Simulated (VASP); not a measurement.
# GeRh: structure and properties in VASP, part 4 of 5

How well does r2SCAN reproduce what experiment finds for GeRh? The cell is relaxed first, and properties follow on it. The start is a cell from a database of measured crystal structures.

VASP 6.6.1; r2SCAN; plane waves and PAW (Ge_d, Rh_pv).

So far. Step 4 (Bands along the symmetry lines (r2SCAN)): There is no gap at this level. Step 5 (Density of states (r2SCAN)): The finer mesh and the other smearing move the Fermi level by -0.08 eV from the 4×7×4 run, one measure of the sampling error in the zero of the bands above. Of the states within 0.3 eV of the Fermi level, the largest shares in the PAW spheres are Rh d 65 % and Ge p 11 %. The relaxed cell has a, b, c = 5.676, 3.251, 6.495 Å (conventional setting).

### 6. Vibrations at Γ (r2SCAN)

Zone-centre modes test whether the atoms sit at a minimum within this cell. IBRION = 6 takes the force constants from differences of forces between displaced cells, so the forces must be tight.

Input file INCAR:

```
SYSTEM = GeRh
PREC = Accurate
ENCUT = 410
EDIFF = 1E-08
NELM = 100
ISMEAR = 1
SIGMA = 0.2
LREAL = .FALSE.
ALGO = Normal
METAGGA = R2SCAN
LASPH = .TRUE.
NBANDS = 71
LORBIT = 11
LWAVE = .FALSE.
LCHARG = .FALSE.
KPAR = 4
IBRION = 6
NFREE = 2
POTIM = 0.015
ISIF = 2
NSW = 1
```

Input file POSCAR:

```
GeRh
1.0
    5.6755439096      0.0000000000      0.0000000000
    0.0000000000      3.2513660861      0.0000000000
    0.0000000000      0.0000000000      6.4952860596
Ge Rh
4 4
Direct
    0.8086124110      0.7500000000      0.5614265768
    0.1913875890      0.2500000000      0.4385734232
    0.6913875890      0.2500000000      0.0614265768
    0.3086124110      0.7500000000      0.9385734232
    0.9958806712      0.7500000000      0.2029454263
    0.0041193288      0.2500000000      0.7970545737
    0.5041193288      0.2500000000      0.7029454263
    0.4958806712      0.7500000000      0.2970545737
```

Input file KPOINTS:

```
Automatic mesh
0
Gamma
6 9 5
0 0 0
```

The projector-augmented-wave data sets are Ge_d and Rh_pv (PBE family, release 64).

Run with:

```console
> mpirun -np 4 vasp_std
```

Log:

```text
[... set-up lines as in an earlier step ...]
 entering main loop
       N       E                     dE             d eps       ncg     rms          rms(c)
DAV:   1     0.152271678360E+04    0.15227E+04   -0.50314E+04 12029   0.388E+03
DAV:   2     0.910552554549E+02   -0.14317E+04   -0.13791E+04  8520   0.108E+03
DAV:   3    -0.162895345528E+03   -0.25395E+03   -0.24377E+03  8823   0.261E+02
DAV:   4    -0.180239228913E+03   -0.17344E+02   -0.17034E+02  9929   0.751E+01
DAV:   5    -0.180721354687E+03   -0.48213E+00   -0.48173E+00  9398   0.139E+01    0.242E+01
DAV:   6    -0.157251636872E+03    0.23470E+02   -0.25299E+01  9178   0.290E+01    0.726E+00
DAV:   7    -0.156497383240E+03    0.75425E+00   -0.31218E+00  9196   0.108E+01    0.446E+00
DAV:   8    -0.156511172224E+03   -0.13789E-01   -0.18627E-01  9548   0.226E+00    0.188E+00
DAV:   9    -0.156506125349E+03    0.50469E-02   -0.52251E-02  9432   0.156E+00    0.196E-01
DAV:  10    -0.156507091519E+03   -0.96617E-03   -0.40142E-03 10398   0.473E-01    0.968E-02
DAV:  11    -0.156507179650E+03   -0.88131E-04   -0.41143E-04 10578   0.121E-01    0.506E-02
DAV:  12    -0.156507140007E+03    0.39643E-04   -0.48851E-05  9831   0.505E-02    0.137E-02
DAV:  13    -0.156507147817E+03   -0.78099E-05   -0.40144E-06 10787   0.172E-02    0.251E-03
DAV:  14    -0.156507146567E+03    0.12503E-05   -0.49312E-07 10449   0.599E-03    0.125E-03
DAV:  15    -0.156507146985E+03   -0.41848E-06   -0.53105E-08  7814   0.144E-03    0.249E-04
DAV:  16    -0.156507147143E+03   -0.15723E-06   -0.60623E-09  5394   0.542E-04    0.671E-05
DAV:  17    -0.156507147170E+03   -0.27576E-07   -0.19597E-09  5317   0.364E-04    0.343E-05
DAV:  18    -0.156507147171E+03   -0.44020E-09   -0.82368E-10  5233   0.209E-04
   1 F= -.15650715E+03 E0= -.15650579E+03  d E =-.406470E-02
 Found     6 degrees of freedom:
 Finite differences POTIM= 0.01500 DOF=   6
 bond charge predicted
       N       E                     dE             d eps       ncg     rms          rms(c)
DAV:   1    -0.156504202499E+03    0.29447E-02   -0.10036E+00 13898   0.394E+00    0.118E-01
DAV:   2    -0.156505715829E+03   -0.15133E-02   -0.10897E-02 14232   0.689E-01    0.713E-02
DAV:   3    -0.156505743926E+03   -0.28098E-04   -0.70805E-04 13356   0.379E-01    0.627E-02
DAV:   4    -0.156505727061E+03    0.16866E-04   -0.13545E-04 14467   0.251E-01    0.200E-02
DAV:   5    -0.156505736164E+03   -0.91031E-05   -0.54949E-05 13485   0.807E-02    0.136E-02
DAV:   6    -0.156505735133E+03    0.10312E-05   -0.19472E-05 12716   0.400E-02    0.460E-03
DAV:   7    -0.156505735418E+03   -0.28586E-06   -0.15373E-06 16798   0.227E-02    0.256E-03
DAV:   8    -0.156505735470E+03   -0.52096E-07   -0.74695E-07 16065   0.124E-02    0.185E-03
DAV:   9    -0.156505735525E+03   -0.54009E-07   -0.21466E-07 14465   0.951E-03    0.617E-04
DAV:  10    -0.156505735562E+03   -0.37220E-07   -0.12707E-07 12099   0.252E-03    0.292E-04
DAV:  11    -0.156505735574E+03   -0.12373E-07   -0.21328E-08  8860   0.201E-03    0.139E-04
DAV:  12    -0.156505735571E+03    0.31105E-08   -0.41434E-09  6828   0.135E-03
   2 F= -.15650574E+03 E0= -.15650440E+03  d E =-.399643E-02
[... from here on, the cycles between the ionic steps are left out ...]
   3 F= -.15650621E+03 E0= -.15650485E+03  d E =-.408115E-02
   4 F= -.15650623E+03 E0= -.15650488E+03  d E =-.406233E-02
   5 F= -.15650623E+03 E0= -.15650488E+03  d E =-.406234E-02
   6 F= -.15650625E+03 E0= -.15650478E+03  d E =-.439265E-02
   7 F= -.15650552E+03 E0= -.15650428E+03  d E =-.373202E-02
   8 F= -.15650567E+03 E0= -.15650434E+03  d E =-.401495E-02
   9 F= -.15650547E+03 E0= -.15650410E+03  d E =-.409999E-02
  10 F= -.15650629E+03 E0= -.15650494E+03  d E =-.406059E-02
  11 F= -.15650629E+03 E0= -.15650494E+03  d E =-.406060E-02
  12 F= -.15650636E+03 E0= -.15650499E+03  d E =-.409980E-02
 Finite differences progress:
  Degree of freedom:   6/  6
  Displacement:        1/  2
  Total:              11/ 12
 bond charge predicted
       N       E                     dE             d eps       ncg     rms          rms(c)
DAV:   1    -0.156430250480E+03    0.76106E-01   -0.57907E+00 15453   0.198E+01    0.416E-01
DAV:   2    -0.156505006141E+03   -0.74756E-01   -0.62203E-01 13844   0.421E+00    0.210E-01
DAV:   3    -0.156505692266E+03   -0.68613E-03   -0.84937E-03 15490   0.692E-01    0.170E-01
DAV:   4    -0.156505568717E+03    0.12355E-03   -0.16833E-03 13769   0.332E-01    0.116E-01
DAV:   5    -0.156505533276E+03    0.35441E-04   -0.32162E-04 13727   0.159E-01    0.433E-02
DAV:   6    -0.156505543439E+03   -0.10163E-04   -0.17311E-04 13966   0.110E-01    0.323E-02
DAV:   7    -0.156505535852E+03    0.75873E-05   -0.53006E-05 13703   0.645E-02    0.653E-03
DAV:   8    -0.156505536648E+03   -0.79546E-06   -0.55375E-06 13792   0.175E-02    0.474E-03
DAV:   9    -0.156505536647E+03    0.96406E-09   -0.17165E-06 12433   0.121E-02    0.304E-03
DAV:  10    -0.156505536524E+03    0.12231E-06   -0.51636E-07 12039   0.603E-03    0.988E-04
DAV:  11    -0.156505536488E+03    0.36711E-07   -0.84899E-08 11855   0.210E-03    0.505E-04
DAV:  12    -0.156505536475E+03    0.12624E-07   -0.15720E-08  7170   0.171E-03    0.160E-04
DAV:  13    -0.156505536476E+03   -0.82582E-09   -0.36586E-09  6947   0.772E-04
  13 F= -.15650554E+03 E0= -.15650420E+03  d E =-.399464E-02
 Finite differences progress:
  Degree of freedom:   6/  6
  Displacement:        2/  2
  Total:              12/ 12
```

Run time: 84 min. Hardware: 4 MPI ranks of Intel Xeon Platinum 8259CL at 2.50GHz (Skylake/Cascade Lake), shared host; peak memory 4.1 GiB; 5.4 h of CPU time.

Parts of OUTCAR (step 6):

```text
   k-points           NKPTS =     60   k-points in BZ     NKDIM =     60   number of bands    NBANDS=     71

   NELECT =     116.0000    total number of electrons

 E-fermi :   9.4304

 k-point     1 :       0.0000    0.0000    0.0000
  band No.  band energies     occupation
    ...
     54       7.9021      2.00000
     55       8.0667      2.00000
     56       8.2278      2.00000
     57       8.3301      2.00000
     58       8.9726      2.00564
     59       9.8426     -0.01306
     60      11.0964     -0.00000
     61      11.7497     -0.00000
     62      12.0112     -0.00000
     63      14.5475      0.00000
    ...

  Total        0.0967935      0.2275533     -0.3299572      0.0000000      0.0000000     -0.0500700
  in kB        1.2938541      3.0417394     -4.4105885      0.0000000      0.0000000     -0.6692939
  external PRESSURE =      -0.0249983 kB  Pullay stress =       0.0000000 kB

 POSITION                                       TOTAL-FORCE (eV/Angst)
 -----------------------------------------------------------------------------------
      4.58932      2.43852      3.64663        -0.009339      0.000000     -0.011338
      1.08623      0.81284      2.84866        -0.008779      0.000000     -0.066211
      3.92400      0.81284      0.39898         0.008382      0.000000      0.009918
      1.75154      2.43852      6.09630         0.016255      0.000000     -0.056145
      5.65216      2.43852      1.30319         0.007556      0.000000      0.186837
      0.02338      0.81284      5.17710        -0.010893      0.000000     -0.079028
      2.86115      0.81284      4.56583        -0.007127      0.000000      0.035611
      2.81439      2.43852      1.92945         0.003946      0.000000     -0.019644
 -----------------------------------------------------------------------------------
    total drift:                               -0.000103      0.000000     -0.000465

  FREE ENERGIE OF THE ION-ELECTRON SYSTEM (eV)
  ---------------------------------------------------
  free  energy   TOTEN  =      -156.5055364758 eV

  energy  without entropy=     -156.5015418384  energy(sigma->0) =     -156.50420493

 Eigenvectors and eigenvalues of the dynamical matrix
 ----------------------------------------------------

   1 f  =    7.763804 THz    48.781417 2PiTHz  258.972612 cm-1    32.108497 meV
             X         Y         Z           dx          dy          dz
      4.589315  2.438525  3.646626    -0.236571    0.000000   -0.183342
      1.086229  0.812842  2.848660    -0.236571   -0.000000   -0.183342
      3.924001  0.812842  0.398983     0.236571    0.000000   -0.183342
      1.751543  2.438525  6.096303     0.236571   -0.000000   -0.183342
      5.652164  2.438525  1.318189    -0.370311   -0.000000    0.152610
      0.023379  0.812842  5.177097    -0.370311    0.000000    0.152610
      2.861151  0.812842  4.565832     0.370311   -0.000000    0.152610
      2.814393  2.438525  1.929454     0.370311    0.000000    0.152610

   2 f  =    7.760734 THz    48.762130 2PiTHz  258.870224 cm-1    32.095803 meV
             X         Y         Z           dx          dy          dz
      4.589315  2.438525  3.646626     0.139114   -0.000000    0.262492
      1.086229  0.812842  2.848660    -0.139114   -0.000000   -0.262492
      3.924001  0.812842  0.398983     0.139114    0.000000   -0.262492
      1.751543  2.438525  6.096303    -0.139114   -0.000000    0.262492
      5.652164  2.438525  1.318189     0.402150   -0.000000   -0.004494
      0.023379  0.812842  5.177097    -0.402150    0.000000    0.004494
      2.861151  0.812842  4.565832     0.402150    0.000000    0.004494
      2.814393  2.438525  1.929454    -0.402150   -0.000000   -0.004494

   3 f  =    7.373873 THz    46.331411 2PiTHz  245.965931 cm-1    30.495875 meV
             X         Y         Z           dx          dy          dz
      4.589315  2.438525  3.646626    -0.153054    0.000000   -0.453298
[...]
3.924001  0.812842  0.398983     0.066267   -0.000000   -0.304828
      1.751543  2.438525  6.096303     0.066267    0.000000   -0.304828
      5.652164  2.438525  1.318189     0.297609    0.000000    0.253215
      0.023379  0.812842  5.177097     0.297609   -0.000000    0.253215
      2.861151  0.812842  4.565832    -0.297609   -0.000000    0.253215
      2.814393  2.438525  1.929454    -0.297609   -0.000000    0.253215

   7 f  =    6.157913 THz    38.691310 2PiTHz  205.405876 cm-1    25.467071 meV
             X         Y         Z           dx          dy          dz
      4.589315  2.438525  3.646626    -0.000000   -0.410609   -0.000000
      1.086229  0.812842  2.848660    -0.000000    0.410609    0.000000
      3.924001  0.812842  0.398983    -0.000000    0.410609   -0.000000
      1.751543  2.438525  6.096303    -0.000000   -0.410609    0.000000
      5.652164  2.438525  1.318189     0.000000   -0.285307   -0.000000
      0.023379  0.812842  5.177097     0.000000    0.285307   -0.000000
      2.861151  0.812842  4.565832     0.000000    0.285307    0.000000
      2.814393  2.438525  1.929454     0.000000   -0.285307   -0.000000

   8 f  =    5.947218 THz    37.367473 2PiTHz  198.377840 cm-1    24.595706 meV
             X         Y         Z           dx          dy          dz
      4.589315  2.438525  3.646626     0.348244   -0.000000   -0.187389
      1.086229  0.812842  2.848660     0.348244   -0.000000   -0.187389
      3.924001  0.812842  0.398983     0.348244   -0.000000    0.187389
      1.751543  2.438525  6.096303     0.348244   -0.000000    0.187389
      5.652164  2.438525  1.318189    -0.292888    0.000000    0.088477
      0.023379  0.812842  5.177097    -0.292888    0.000000    0.088477
      2.861151  0.812842  4.565832    -0.292888    0.000000   -0.088477
      2.814393  2.438525  1.929454    -0.292888    0.000000   -0.088477

   9 f  =    5.921895 THz    37.208365 2PiTHz  197.533161 cm-1    24.490980 meV
             X         Y         Z           dx          dy          dz
      4.589315  2.438525  3.646626     0.000000    0.386484   -0.000000
      1.086229  0.812842  2.848660    -0.000000    0.386484    0.000000
      3.924001  0.812842  0.398983    -0.000000    0.386484   -0.000000
      1.751543  2.438525  6.096303     0.000000    0.386484    0.000000
      5.652164  2.438525  1.318189     0.000000   -0.317223    0.000000
      0.023379  0.812842  5.177097    -0.000000   -0.317223   -0.000000
      2.861151  0.812842  4.565832    -0.000000   -0.317223    0.000000
      2.814393  2.438525  1.929454     0.000000   -0.317223   -0.000000

  10 f  =    5.906400 THz    37.111007 2PiTHz  197.016306 cm-1    24.426898 meV
             X         Y         Z           dx          dy          dz
      4.589315  2.438525  3.646626    -0.190753    0.000000    0.447877
      1.086229  0.812842  2.848660     0.190753    0.000000   -0.447877
      3.924001  0.812842  0.398983     0.190753    0.000000    0.447877
      1.751543  2.438525  6.096303    -0.190753    0.000000   -0.447877
      5.652164  2.438525  1.318189    -0.099840   -0.000000   -0.055239
      0.023379  0.812842  5.177097     0.099840   -0.000000    0.055239
      2.861151  0.812842  4.565832     0.099840   -0.000000   -0.055239
      2.814393  2.438525  1.929454    -0.099840   -0.000000    0.055239

  11 f  =    5.819014 THz    36.561946 2PiTHz  194.101429 cm-1    24.065499 meV
             X         Y         Z           dx          dy          dz
      4.589315  2.438525  3.646626     0.049692   -0.000000   -0.103856
      1.086229  0.812842  2.848660    -0.049692    0.000000    0.103856
      3.924001  0.812842  0.398983     0.049692    0.000000    0.103856
      1.751543  2.438525  6.096303    -0.049692    0.000000   -0.103856
    [... 144 further lines ...]
      0.023379  0.812842  5.177097    -0.000000   -0.386484   -0.000000
      2.861151  0.812842  4.565832    -0.000000   -0.386484   -0.000000
      2.814393  2.438525  1.929454    -0.000000   -0.386484   -0.000000

 ELASTIC MODULI CONTR FROM IONIC RELAXATION (kBar)
 Direction    XX          YY          ZZ          XY          YZ          ZX
 --------------------------------------------------------------------------------
 XX         -81.4370     34.0098    -70.1920     -0.0000     -0.0000      0.0000
 YY          34.0098   -431.3977     68.3337     -0.0000      0.0000     -0.0000
 ZZ         -70.1920     68.3337   -406.7893      0.0000     -0.0000      0.0000
 XY          -0.0000     -0.0000      0.0000    -14.5335     -0.0000      0.0000
 YZ          -0.0000      0.0000     -0.0000     -0.0000   -273.0621     -0.0000
 ZX           0.0000     -0.0000      0.0000      0.0000     -0.0000    -78.7958
 --------------------------------------------------------------------------------

[... 7 parts as in an earlier step ...]

[... 9 further parts left out ...]
```

CONTCAR:

```
GeRh
   1.00000000000000
     5.6755439096000000    0.0000000000000000    0.0000000000000000
     0.0000000000000000    3.2513660861000000    0.0000000000000000
     0.0000000000000000    0.0000000000000000    6.4952860595999997
  Ge              Rh
     4     4
Direct
     0.8086124109999986    0.7500000000000000    0.5614265768000024
     0.1913875890000014    0.2500000000000000    0.4385734231999976
     0.6913875890000014    0.2500000000000000    0.0614265768000024
     0.3086124109999986    0.7500000000000000    0.9385734231999976
     0.9958806711999983    0.7500000000000001    0.2006360591893945
     0.0041193288000017    0.2500000000000000    0.7970545737000023
     0.5041193288000017    0.2500000000000000    0.7029454262999977
     0.4958806711999983    0.7500000000000000    0.2970545737000023
```

The last energy, forces, stress and levels in OUTCAR belong to the last displaced cell, not to the cell of POSCAR.

Numbers from this step:

| Item | Value |
| --- | --- |
| bands | 71 |
| irreducible k-points | 60 |
| pressure of the cell | 0.04454 GPa |
| largest force of the cell | 0.02784 eV/Å |

The modes at Γ (shares of kinetic energy by element, %):

| mode | frequency (cm⁻¹) | symmetry | Ge % | Rh % |
| --- | --- | --- | --- | --- |
| 1 | -2.2 | acoustic | 40 | 60 |
| 2 | -1.4 | acoustic | 41 | 59 |
| 3 | -0.1 | acoustic | 41 | 59 |
| 4 | 98.8 | Bg | 33 | 67 |
| 5 | 120.6 | Ag | 4 | 96 |
| 6 | 121.2 | Bu | 4 | 96 |
| 7 | 132.6 | Au | 10 | 90 |
| 8 | 147.0 | Bg | 22 | 78 |
| 9 | 148.8 | Bu | 85 | 15 |
| 10 | 151.6 | Ag | 44 | 56 |
| 11 | 164.4 | Bg | 70 | 30 |
| 12 | 176.4 | Au | 90 | 10 |
| 13 | 190.1 | Bg | 78 | 22 |
| 14 | 194.1 | Bg | 5 | 95 |
| 15 | 197.0 | Ag | 95 | 5 |
| 16 | 197.5 | Bu | 60 | 40 |
| 17 | 198.4 | Bu | 63 | 37 |
| 18 | 205.4 | Bg | 67 | 33 |
| 19 | 237.5 | Bu | 39 | 61 |
| 20 | 238.6 | Ag | 57 | 43 |
| 21 | 243.1 | Bg | 90 | 10 |
| 22 | 246.0 | Bu | 92 | 8 |
| 23 | 258.9 | Bg | 35 | 65 |
| 24 | 259.0 | Bu | 36 | 64 |

Displacements in mode 4 (98.8 cm⁻¹), the largest set to 1:
```
Ge1  0.00  0.83  0.00
Ge2  0.00 -0.83  0.00
Ge3  0.00 -0.83  0.00
Ge4  0.00  0.83  0.00
Rh5  0.00 -1.00  0.00
Rh6  0.00  1.00  0.00
Rh7  0.00  1.00  0.00
Rh8  0.00 -1.00  0.00
```

Displacements in mode 13 (190.1 cm⁻¹), the largest set to 1:
```
Ge1  0.00  1.00  0.00
Ge2  0.00 -1.00  0.00
Ge3  0.00  1.00  0.00
Ge4  0.00 -1.00  0.00
Rh5  0.00  0.44  0.00
Rh6  0.00 -0.44  0.00
Rh7  0.00  0.44  0.00
Rh8  0.00 -0.44  0.00
```

The three acoustic modes lie within 2.2 cm⁻¹ of zero, and all others are real. By the characters of their eigenvectors the optical modes sort into (cm⁻¹) Raman active: Bg 99, Ag 121, Bg 147, Ag 152, Bg 164, Bg 190, Bg 194, Ag 197, Bg 205, Ag 239 and more; infrared active: Bu 121, Bu 149, Bu 198, Bu 237, Bu 246, Bu 259; silent: Au 133, Au 176. B labels carry no number here, since it depends on the setting of the axes. With a centre of inversion no mode is active in both.

[end of part 4 of 5]

[Lines on the potential files, build, host, timing and source positions are cut from VASP's logs without a mark.]

[Logs are printed without paths, hosts, clocks, repeated set-up lines and the standing remarks that a program may print on its own settings, such as how far it seeks lower states.]

[Hosts, paths, dates, database ids (printed as entryN), source tags and the programs' standing remarks are cut or masked in the printed files.]

[A measured line is paired with the nearest computed mode of its activity, which favours agreement.]

[In band tables of VASP the shares of atoms and orbitals are scaled to a sum of 1 inside the atoms' spheres.]
